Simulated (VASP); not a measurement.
# PdPtAu: equation of state with PBE

PdPtAu:

```
CELL_PARAMETERS angstrom
2.84952 0.00000 0.00000
-1.42476 2.46775 0.00000
0.00000 0.00000 6.98638
ATOMIC_POSITIONS crystal
Au 0.33333 0.66667 0.00295
Pt 0.66667 0.33333 0.65909
Pd 0.00000 0.00000 0.33796
```

The cell comes from a database or a generator and needn't be the stable form of this composition.

- Program: VASP 6.6.1
- Task: equation of state
- Functional: PBE
- Potentials or basis: VASP PAW PBE potentials, release 64 (Au, Pt, Pd)
- Cutoff: 520 eV
- k mesh: 11 × 11 × 4
- Occupations: fermi-dirac, width 0.05 eV
- Spin: no spin polarisation

```
Equilibrium volume                        : 16.22 Å³/atom
Bulk modulus at fixed shape and positions : 182 GPa
Pressure derivative of the bulk modulus   : 5.7
```

Energy against volume, from the lowest point:
```
volume (Å³/atom)  energy (meV/atom)
          15.393              26.20
          15.721               8.59
          16.048               0.25
          16.376               0.00
          16.703               6.81
          17.031              19.81
          17.358              38.20
```

All runs of the series together: 4.5 min on 1 thread of Intel(R) Xeon(R) Platinum 8559C (Emerald Rapids) (shared host).

Caveat: the cell was scaled at fixed shape and fractional positions, which overstates the stiffness of a crystal with free parameters, most of all of layers and chains. Spin-orbit coupling is left out, which matters for the levels of Au, Pt.
